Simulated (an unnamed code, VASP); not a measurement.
# HfO2 in two plane-wave programs, part 2 of 2

Aim: how closely do two programs agree when they are given the same cell, functional and k mesh? The cell is taken from a series of runs on this material, whose earlier steps may have relaxed, scaled, displaced or heated it; both programs get it as it stands.

VASP 6.6.1 and the unnamed code.

So far: Starting point; VASP: zone-centre phonons, PBEsol.

### Step 2. VASP: zone-centre phonons, PBEsol (continued)

Level of this step: PBEsol; plane waves and PAW (O, Hf_pv) (VASP).

Numbers of over 12 decimals in the logs are rounded to 6 here.

Parts of OUTCAR (step 2):

```text
ion  position               nearest neighbor table
   1  0.250  0.250  0.250-   3 2.17   3 2.17   3 2.17   3 2.17
   2  0.750  0.750  0.750-   3 2.17   3 2.17   3 2.17   3 2.17
   3  0.000  0.000  0.000-   2 2.17   2 2.17   2 2.17   1 2.17   2 2.17   1 2.17   1 2.17   1 2.17

  LATTYP: Found a body centered tetragonal cell.
 ALAT       =     3.5788527318
 C/A-ratio  =     1.3813417587

 Subroutine GETGRP returns: Found 16 space group operations
 (whereof 16 operations were pure point group operations)

The static configuration has the point symmetry D_4h.

 Found     59 irreducible k-points:

   k-points           NKPTS =     59   k-points in BZ     NKDIM =     59   number of bands    NBANDS=     17

   dimension x,y,z NGX =    28 NGY =   28 NGZ =   30
   dimension x,y,z NGXF=    56 NGYF=   56 NGZF=   60

   ENCUT  =  600.0 eV  44.10 Ry    6.64 a.u.   7.07  7.07  7.15*2*pi/ulx,y,z

   NELECT =      22.0000    total number of electrons

 k-points in reciprocal lattice and weights: Automatic mesh
   0.00000000  0.00000000  0.00000000       0.002
   0.12500000  0.00000000  0.00000000       0.016
   0.25000000  0.00000000  0.00000000       0.016
   0.37500000 -0.00000000  0.00000000       0.016
   0.50000000  0.00000000  0.00000000       0.008
   0.12500000  0.12500000  0.00000000       0.004
   0.25000000  0.12500000  0.00000000       0.016
   0.37500000  0.12500000  0.00000000       0.016
   0.50000000  0.12500000  0.00000000       0.016
[...]
-0.37500000  0.12500000  0.50000000       0.008
  -0.25000000  0.25000000  0.50000000       0.004

 average (electrostatic) potential at core
       1 -69.3623       2 -69.3623       3 -36.7129

  Total       -0.8382551     -0.8382551      1.4125699      0.0000000     -0.0000000     -0.0000000
  in kB      -42.4213170    -42.4213170     71.4854882      0.0000000     -0.0000000     -0.0000000
  external PRESSURE =      -4.4523820 kB  Pullay stress =       0.0000000 kB

  energy-cutoff  :      600.00
  volume of cell :       31.66
      direct lattice vectors                 reciprocal lattice vectors
     0.000000000  2.530631035  2.471809363    -0.197579178  0.197579178  0.202280972
     2.530631035  0.000000000  2.471809363     0.197579178 -0.197579178  0.202280972
     2.530631035  2.530631035  0.000000000     0.197579178  0.197579178 -0.202280972

 POSITION                                       TOTAL-FORCE (eV/Angst)
 -----------------------------------------------------------------------------------
      1.26532      1.26532      1.23590         0.000000      0.000000      0.000000
      3.79595      3.79595      3.70771        -0.000000     -0.000000     -0.000000
      0.00000      0.00000      0.00000         0.000000      0.000000      0.000000
 -----------------------------------------------------------------------------------
    total drift:                                0.000000      0.000000      0.000000

 MACROSCOPIC STATIC DIELECTRIC TENSOR (including local field effects in DFT)
 ------------------------------------------------------
           5.374139     0.000000    -0.000000
           0.000000     5.374139    -0.000000
          -0.000000    -0.000000     5.213932
 ------------------------------------------------------

 PIEZOELECTRIC TENSOR (including local field effects)  for field in x, y, z        (C/m^2)
          XX          YY          ZZ          XY          YZ          ZX
  --------------------------------------------------------------------------------
  x     0.00000     0.00000     0.00000     0.00000     0.00000     0.00000
  y     0.00000     0.00000     0.00000     0.00000     0.00000     0.00000
  z     0.00000     0.00000     0.00000     0.00000     0.00000     0.00000

 BORN EFFECTIVE CHARGES (including local field effects) (in |e|, cummulative output)
 ---------------------------------------------------------------------------------
 ion    1
    1    -2.79132     0.00000     0.00000
    2     0.00000    -2.79132     0.00000
    3     0.00000     0.00000    -2.71185
 ion    2
    1    -2.79132     0.00000     0.00000
    2     0.00000    -2.79132     0.00000
    3     0.00000     0.00000    -2.71185
 ion    3
    1     5.58264     0.00000     0.00000
    2     0.00000     5.58264     0.00000
    3     0.00000     0.00000     5.42370

 Eigenvectors and eigenvalues of the dynamical matrix
 ----------------------------------------------------

   1 f  =   18.472151 THz   116.063949 2PiTHz  616.164638 cm-1    76.394644 meV
             X         Y         Z           dx          dy          dz
      1.265316  1.265316  1.235905    -0.000000    0.000000   -0.707107
      3.795947  3.795947  3.707714    -0.000000   -0.000000    0.707107
      0.000000  0.000000  0.000000     0.000000    0.000000    0.000000

   2 f  =   17.220669 THz   108.200651 2PiTHz  574.419671 cm-1    71.218930 meV
             X         Y         Z           dx          dy          dz
      1.265316  1.265316  1.235905    -0.007603   -0.707066   -0.000000
      3.795947  3.795947  3.707714     0.007603    0.707066    0.000000
      0.000000  0.000000  0.000000    -0.000000    0.000000    0.000000

   3 f  =   17.220669 THz   108.200651 2PiTHz  574.419671 cm-1    71.218930 meV
             X         Y         Z           dx          dy          dz
      1.265316  1.265316  1.235905     0.707066   -0.007603    0.000000
      3.795947  3.795947  3.707714    -0.707066    0.007603   -0.000000
      0.000000  0.000000  0.000000    -0.000000    0.000000    0.000000

   4 f  =    7.428733 THz    46.676109 2PiTHz  247.795876 cm-1    30.722759 meV
             X         Y         Z           dx          dy          dz
      1.265316  1.265316  1.235905     0.000000    0.000000   -0.651110
      3.795947  3.795947  3.707714     0.000000    0.000000   -0.651110
      0.000000  0.000000  0.000000     0.000000   -0.000000    0.390014

   5 f  =    7.315046 THz    45.961787 2PiTHz  244.003659 cm-1    30.252584 meV
             X         Y         Z           dx          dy          dz
      1.265316  1.265316  1.235905     0.651063    0.000000   -0.000000
      3.795947  3.795947  3.707714     0.651063   -0.000000    0.000000
      0.000000  0.000000  0.000000    -0.390173    0.000000    0.000000

   6 f  =    7.315046 THz    45.961787 2PiTHz  244.003659 cm-1    30.252584 meV
             X         Y         Z           dx          dy          dz
      1.265316  1.265316  1.235905     0.000000    0.651063    0.000000
      3.795947  3.795947  3.707714     0.000000    0.651063    0.000000
      0.000000  0.000000  0.000000     0.000000   -0.390173   -0.000000

   7 f/i=    0.000875 THz     0.005499 2PiTHz    0.029195 cm-1     0.003620 meV
             X         Y         Z           dx          dy          dz
      1.265316  1.265316  1.235905     0.000000    0.000000    0.275781
      3.795947  3.795947  3.707714     0.000000    0.000000    0.275781
      0.000000  0.000000  0.000000     0.000000    0.000000    0.920809

   8 f/i=    0.002122 THz     0.013335 2PiTHz    0.070793 cm-1     0.008777 meV
             X         Y         Z           dx          dy          dz
      1.265316  1.265316  1.235905     0.000000    0.275894   -0.000000
      3.795947  3.795947  3.707714     0.000000    0.275894   -0.000000
      0.000000  0.000000  0.000000     0.000000    0.920742   -0.000000

   9 f/i=    0.002122 THz     0.013335 2PiTHz    0.070793 cm-1     0.008777 meV
             X         Y         Z           dx          dy          dz
      1.265316  1.265316  1.235905     0.275894    0.000000   -0.000000
      3.795947  3.795947  3.707714     0.275894    0.000000    0.000000
      0.000000  0.000000  0.000000     0.920742   -0.000000    0.000000

 MACROSCOPIC STATIC DIELECTRIC TENSOR IONIC CONTRIBUTION
 ------------------------------------------------------
          29.958230    -0.000000    -0.000000
          -0.000000    29.958230     0.000000
          -0.000000     0.000000    27.431387
 ------------------------------------------------------

 ELASTIC MODULI CONTR FROM IONIC RELAXATION (kBar)
 Direction    XX          YY          ZZ          XY          YZ          ZX
 --------------------------------------------------------------------------------
 XX          -0.0000      0.0000      0.0000     -0.0000     -0.0000      0.0000
 YY          -0.0000     -0.0000      0.0000      0.0000     -0.0000     -0.0000
 ZZ           0.0000      0.0000      0.0000      0.0000      0.0000      0.0000
 XY          -0.0000      0.0000      0.0000   -315.8052     -0.0000      0.0000
 YZ          -0.0000      0.0000      0.0000     -0.0000   -325.5293      0.0000
 ZX          -0.0000     -0.0000      0.0000      0.0000     -0.0000   -312.5837
 --------------------------------------------------------------------------------

 PIEZOELECTRIC TENSOR IONIC CONTR  for field in x, y, z        (C/m^2)
          XX          YY          ZZ          XY          YZ          ZX
  --------------------------------------------------------------------------------
  x    -0.00000     0.00000     0.00000     0.00000    -0.00000     0.00000
  y    -0.00000     0.00000     0.00000     0.00000    -0.00000    -0.00000
  z    -0.00000     0.00000     0.00000     0.00000    -0.00000     0.00000
```

### Step 3. The unnamed code: zone-centre phonons, PBEsol

The unnamed code runs on its PAW soft_1 files.

The same cell, functional and mesh now go to the unnamed code, which takes its cutoff from its data sets.

Contents of input.yaml:

```yaml
crystal:
  lattice:
    - [0.0, 2.5306310355, 2.4718093634]
    - [2.5306310355, 0.0, 2.4718093634]
    - [2.5306310355, 2.5306310355, 0.0]
  atoms:
    - { symbol: O, position: [0.25, 0.25, 0.25] }
    - { symbol: O, position: [0.75, 0.75, 0.75] }
    - { symbol: Hf, position: [0.0, 0.0, 0.0] }
kpoints:
  mp_grid: { grid: [8, 8, 8] }
hamiltonian:
  xc: pbesol
  pseudopotentials: { kind: paw, paw: { folder: soft_1 }, xc_functional: pbe }
scf:
  occupations: { method: fixed }
output:
  eigenvalues: true
phonons:
  method: dfpt
  dielectric: true
  rigid_motions: translations
```

Run with:

```bash
dft run input.yaml --threads 4 --pin off --max-ram 10240MiB --backend cpu --events-out ev --progress --plain --runs-dir out
```

What it wrote:

```text
Engine: dft, aarch64-unknown-linux-gnu
Pseudopotentials: kind: paw
Pseudopotential: O, paw, valence charge 6, recommended cutoff 420 eV (normal), soft_1/O.paw
Pseudopotential: Hf, paw, valence charge 26, recommended cutoff 420 eV (normal), soft_1/Hf.paw
Functional definition: PBEsol
  exchange = pbesol_x
  correlation = pbesol_c
Crystal: 3 atoms, lattice volume = 31.659 Å³
Basis set: ecut = 420 eV, 609 PW (Γ), exchange–correlation on 48×48×48 points (8 copies of the dense FFT grid, shifted against one another)
Bands: 23, of which v1, the nominal top of the filled ones, is band 19 counted from 1 (18 counted from 0)
Symmetry: 16 space group operations
k-points: 260 of 512 (irreducible under 1 space group operation, time reversal used)
Non-local potential: O, projectors of the file, l = 0: 2, l = 1: 2, l = 2: 1
Non-local potential: Hf, projectors of the file, l = 0: 3, l = 1: 2, l = 2: 2, l = 3: 3
PAW form: soft (Blöchl's): semilocal exchange-correlation on the pseudo side does not see the compensation charge
PAW frozen core: O, regenerated for the run's functional, and the local potential with it (the file was generated under x = pbe(κ = 0.804, μ = 0.219515), c = pbe(β = 0.066725))
PAW frozen core: Hf, regenerated for the run's functional, and the local potential with it (the file was generated under x = pbe(κ = 0.804, μ = 0.219515), c = pbe(β = 0.066725))
PAW one-centre angular grid: O, 110 points (default); XC on 64 Gauss nodes
PAW one-centre angular grid: Hf, 590 points (default); XC on 64 Gauss nodes
Initial density: superposition of atomic densities (chi_scale 0.1, normalization cell, long waves kept (reshape's long-wave potential 0.00 eV rms))
Initial wavefunctions: pseudopotential atomic-orbital guess
Functional: x = pbesol(κ = 0.804, μ = 0.123457), c = pbesol(β = 0.046)
SCF iter   1: F=—  HF=-16726.417092 eV  |F-HF|=—  |Δ(HF+E_count)|=         —  Δρ=9.05e-2  dr2=1.91e0  ethr=3.10e-3  ⟨swp⟩=4.1  Hψ=19760  notcnv=0  defer=481
preconditioner: auto → none  [insulator: Δε(μ)=2.790 eV  Ē_g=19.349 eV  n_scr=14 (ndim 8)  ℏωp=39.6 eV  f_vac=0.000  ε∞_Penn≈5.2]
SCF iter   2: F=—  HF=-16725.911682 eV  |F-HF|=—  |Δ(HF+E_count)|=   5.05e-1  Δρ=3.70e-2  dr2=3.71e-1  ethr=3.10e-3  ⟨swp⟩=2.1  Hψ=14001  notcnv=0  defer=469
SCF iter   3: F=—  HF=-16725.842626 eV  |F-HF|=—  |Δ(HF+E_count)|=   6.91e-2  Δρ=2.63e-2  dr2=1.15e-1  ethr=9.76e-4  ⟨swp⟩=2.0  Hψ=10399  notcnv=0  defer=520
SCF iter   4: F=—  HF=-16725.825305 eV  |F-HF|=—  |Δ(HF+E_count)|=   1.73e-2  Δρ=5.66e-3  dr2=5.01e-3  ethr=3.04e-4  ⟨swp⟩=2.9  Hψ=11912  notcnv=0  defer=520
SCF iter   5: F=—  HF=-16725.828159 eV  |F-HF|=—  |Δ(HF+E_count)|=   2.85e-3  Δρ=2.61e-3  dr2=7.28e-4  ethr=1.32e-5  ⟨swp⟩=2.0  Hψ=12128  notcnv=0  defer=520
SCF iter   6: F=—  HF=-16725.828492 eV  |F-HF|=—  |Δ(HF+E_count)|=   3.33e-4  Δρ=2.16e-4  dr2=4.75e-6  ethr=1.92e-6  ⟨swp⟩=2.0  Hψ=9882  notcnv=0  defer=520
SCF iter   7: F=—  HF=-16725.828494 eV  |F-HF|=—  |Δ(HF+E_count)|=   2.31e-6  Δρ=1.74e-5  dr2=6.38e-8  ethr=1.25e-8  ⟨swp⟩=2.1  Hψ=10981  notcnv=0
SCF iter   8: F=—  HF=-16725.828492 eV  |F-HF|=—  |Δ(HF+E_count)|=   1.87e-6  Δρ=2.03e-6  dr2=5.66e-10  ethr=1.68e-10  ⟨swp⟩=2.1  Hψ=11017  notcnv=0
SCF iter   9: F=-16725.828492 eV  HF=-16725.828492 eV  |F-HF|=3.64e-12  |Δ(HF+E_count)|=  7.57e-10  Δρ=2.88e-7  dr2=1.34e-11  ethr=1.00e-12  ⟨swp⟩=8.7  Hψ=41102  notcnv=0
SCF 1 converged in 9 iterations: F = -16725.828492 eV  dr2 = 1.34e-11
  greatest PAW one-centre occupation: 0.999 electrons in one spin orbital (limit 2), on the Hf atom at site 2 (counted from 0), in its partial waves of l = 3
NSCF: frozen V_eff on 3 k-points
DFPT response loops at Γ: preconditioner auto → none (the input reference at scf.mixing.eps_inf says where Resta's filter doesn't serve); β = 0.50; Broyden in place of MSR1
SCF converged after 9 iterations
Free energy (F): -16725.828492 eV
Harris-Foulkes:  -16725.828492 eV  (|F-HF|=3.64e-12)
Internal energy: -16725.828492 eV  (E = F + TS)
E sigma→0 (E₀):  -16725.828492 eV
Fermi energy:    15.414537 eV
--- Per-component energies (eV) ---
  E_band       = 24.430596
  E_kinetic    = 743.955624
  E_local      = -6895.514417  (includes V_loc(G=0)·N_el)
  E_nonlocal   = 176.708591
  E_hartree    = 3294.424130
  E_xc         = -406.404332
  E_vxc        = -436.769713  (∫ρ·V_xc dr)
  E_paw        = -7893.137636  (= ΣΔE_a)
  E_vpaw       = -152.799176  (= ΣTr[D̂ρ^β])
  E_aug_tail   = 0.001690  (compensation charges beyond the density's cutoff)
  E_ewald      = -5747.183774
  E_core_change = 1.321632  (= ΣΔE_core)
  E_smearing   = -0.000000  (= −TS)
  E_closure    = 0.000000  (closes the sum)
  Σ components = -16725.828492   (vs F -16725.828492, Δ=0.00e0)
--- Band table (eV; the first three rows and the last of 260) ---
  k-point 0: bands = [... 15 lower, 9.6101, 14.4908, 14.4908, 14.8128, 18.9340, 19.1652, 21.0812, 25.9875]
  k-point 1: bands = [... 15 lower, 10.0646, 14.0638, 14.1903, 14.4525, 19.2696, 19.4667, 21.6850, 25.2325]
  k-point 2: bands = [... 15 lower, 11.1168, 13.1666, 13.6694, 13.8381, 19.7949, 19.8816, 22.2937, 24.6622]
  k-point 259: bands = [... 15 lower, 12.0450, 12.4058, 13.3288, 13.3601, 19.7934, 19.8956, 22.4337, 24.1053]
--- Phonons (Γ-DFPT): 4 representative perturbations + reference, on 260 of 512 k-points (Σ response iterations 17) ---
  k mesh reduced under 1 symmetry operation, with k and −k counted as one. Each operation leaves every solved perturbation unchanged. A smaller set is not considered because the run solves the response to a homogeneous field
  ASR residual: 6.789e-5 → 0.000e0 eV/Å²; symmetrization residual: 1.535e-5 eV/Å²
  ASR residual per site (eV/Å²): 6.79e-5 6.79e-5 3.57e-5
  Γ frequencies (cm⁻¹): 0.00 0.00 0.00 248.11 248.11 251.40 577.99 577.99 618.98
  ε∞ (high-frequency dielectric tensor):
        5.434767     0.000000     0.000000
        0.000000     5.434767     0.000000
        0.000000     0.000000     5.271728
  ε⁰ (static dielectric tensor: ions relaxed, cell fixed):
       34.887184     0.000000    -0.000000
        0.000000    34.887184    -0.000000
       -0.000000    -0.000000    32.310956
  ε⁰ − ε∞ (ionic part):
       29.452417     0.000000    -0.000000
        0.000000    29.452417    -0.000000
       -0.000000    -0.000000    27.039227
  softest optical mode at Γ: 248.11 cm⁻¹; the repairs (sum rule, projections) moved no ω² at Γ by more than (1.87 cm⁻¹)²
  Born effective charges Z* (e; rows j = field, columns β = displacement):
    site 0:
        -2.81296    0.00000   -0.00000
         0.00000   -2.81296   -0.00000
         0.00000    0.00000   -2.73103
    site 1:
        -2.81296    0.00000    0.00000
         0.00000   -2.81296    0.00000
         0.00000    0.00000   -2.73103
    site 2:
         5.62592    0.00000    0.00000
         0.00000    5.62592   -0.00000
         0.00000    0.00000    5.46207
  Z* charge neutrality: 1.152e-5 e pre-enforcement
  k-mesh period / interband length: 28.3 Å / 1.36 Å = 20.81 at k = (0.0000, 0.0000, 0.0000), direct gap 4.121 eV — 14 or more, which is no proof of convergence
  optical modes at Γ without the LO–TO term, one row a degenerate level:
      ω (cm⁻¹)  modes    IR ((D/Å)²/amu)
        248.11      2            53.8234
        251.40      1            25.3670
        577.99      2             0.0000
        618.98      1             0.0000
  optical modes at Γ + LO–TO along q̂ = [1.0000, 0.0000, 0.0000]:
      ω (cm⁻¹)  modes    IR ((D/Å)²/amu)
        248.11      1            26.9117
        251.40      1            25.3670
[...]
optical modes at Γ + LO–TO along q̂ = [0.0000, 1.0000, 0.0000]:
      ω (cm⁻¹)  modes    IR ((D/Å)²/amu)
[...]
251.40      1            25.3670
        577.99      2             0.0000
        618.98      1             0.0000
        628.61      1            26.9117
  optical modes at Γ + LO–TO along q̂ = [0.0000, 0.0000, 1.0000]:
      ω (cm⁻¹)  modes    IR ((D/Å)²/amu)
        248.11      2            53.8234
        577.99      2             0.0000
        618.98      1             0.0000
        622.39      1            25.3670
```

The job ended after 36 s (4 threads of Arm Neoverse V2, shared host; peak memory 1 GiB).

### Step 4. Differences

Known differences besides the potentials themselves: fixed occupations in the unnamed code, narrow Gaussian smearing in VASP; the data sets hold 38 valence electrons in the unnamed code (on its PAW soft_1 files) and 22 in VASP; the cutoff is 420 eV in the unnamed code and 600 eV in VASP; the unnamed code makes its cores anew for this functional, VASP keeps those of its PBE data sets. Total energies have different zeros and are not compared.

Compared:

```
                                     quantity  unnamed  VASP  difference
                                        ε∞ xx    5.43   5.37     +1.13 %
                                        ε∞ yy    5.43   5.37     +1.13 %
                                        ε∞ zz    5.27   5.21     +1.11 %
 Born charge of O1 (mean of the diagonal) (e)   -2.79  -2.76       -0.02
Born charge of Hf3 (mean of the diagonal) (e)    5.57   5.53       +0.04
                   optical mode 1 to 2 (cm⁻¹)   248.1  244.0     +1.68 %
                        optical mode 3 (cm⁻¹)   251.4  247.8     +1.45 %
                   optical mode 4 to 5 (cm⁻¹)   578.0  574.4     +0.62 %
                        optical mode 6 (cm⁻¹)   619.0  616.2     +0.46 %
```

Modes are paired by rising frequency, not by their patterns, so a pair may set unlike modes beside each other; they are those without the splitting of longitudinal modes.

### Step 5. Results

```
r.m.s. difference of the optical zone-centre modes, each program's sorted by frequency (zone-centre phonons, PBEsol) : 3.7 cm⁻¹
difference in optical mode 1 to 2 (zone-centre phonons, PBEsol)                                                      : +1.7 %
```

The r.m.s. difference of the optical zone-centre modes, each program's sorted by frequency is 3.7 cm⁻¹ (zone-centre phonons, PBEsol). The data sets hold unlike numbers of valence electrons (38 in the unnamed code and 22 in VASP), so part of the differences may come from the potentials. Among the rows given in per cent, the largest difference of the zone-centre phonons, PBEsol pair is in optical mode 1 to 2, +1.7 %. How closely two codes agree says nothing of how well the functional describes the real material.

[Lines on the potential files, build, host, timing and source positions are cut from VASP's logs without a mark.]

[Logs are printed without paths, hosts, clocks, repeated set-up lines and the standing remarks that a program may print on its own settings, such as how far it seeks lower states.]

[Hosts, paths, dates, database ids (printed as entryN), source tags and the programs' standing remarks are cut or masked in the printed files.]

[VASP runs that did not converge can be left out without a line of their own.]
